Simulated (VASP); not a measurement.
Set up this calculation in VASP 6.6.1, as the native input.

```
Task                   : relaxation of cell and atoms
Functional             : PBEsol
Potentials or basis    : VASP PAW PBE potentials, release 64 (Mg, Au)
Cutoff                 : 600 eV
k mesh                 : 14 × 14 × 14
Occupations            : fermi-dirac, width 0.1 eV
Spin                   : no spin polarisation
Target pressure        : 20 GPa
Dipole correction      : no
Further INCAR settings : ALGO = Normal; EDIFF = 1e-07; IBRION = 2; EDIFFG = -0.002; NSW = 100; ISIF = 3
```

The structure of MgAu lies in POSCAR:

```
MgAu
1.0
    3.2590000000      0.0000000000      0.0000000000
    0.0000000000      3.2590000000      0.0000000000
    0.0000000000      0.0000000000      3.2590000000
Mg Au
1 1
Direct
    0.5000000000      0.5000000000      0.5000000000
    0.0000000000      0.0000000000      0.0000000000
```

These files were run (other wordings do the same):

INCAR

```
SYSTEM = MgAu
PREC = Accurate ; ENCUT = 600
EDIFF = 1E-7 ; ISMEAR = -1
SIGMA = 0.1 ; LREAL = .False.
LASPH = .True. ; NELM = 120
ALGO = Normal ; ISIF = 3
LWAVE = .False. ; LCHARG = .False.
GGA = PS ; IBRION = 2
NSW = 100 ; EDIFFG = -0.002
PSTRESS = 200.0 ; GGA_COMPAT = .False.
NELMIN = 4
```

KPOINTS

```
Automatic mesh
0
Gamma
  14 14 14
  0 0 0
```

Potentials or basis: VASP PAW PBE potentials, release 64 (Mg, Au).

Command:

```console
$ cat potpaw_PBE.64/Mg/POTCAR potpaw_PBE.64/Au/POTCAR > POTCAR
$ mpirun -np 1 vasp_std > vasp.out
```

Results of the run:

```yaml
Relaxed_volume: 14.88 Å³/atom
Relaxed_cell: a = 3.099 Å, b = 3.099 Å, c = 3.099 Å, α = 90.00°, β = 90.00°, γ = 90.00°
Space_group_after_relaxing_to_0.1_Å: Pm-3m (No. 221)
Energy_change_on_relaxing_the_run_minimises_the_enthalpy: +128.9 meV/atom
Ionic_steps: 7
Pressure_after_relaxing: 20.0 GPa
Band_gap_on_the_k_mesh: zero (an odd number of electrons rules out a gap without spin polarisation)
```

Caveat: the cell is relaxed towards a set pressure, so the run minimises the enthalpy, not the energy; the PAW data sets were made with another functional, which shifts forces and pressure a little; spin-orbit coupling is left out, which moves the levels of the heavy elements.

Wall time 3.7 min on 1 thread of Intel Xeon 8259CL, with other jobs on the host, peak memory 0.22 GiB.
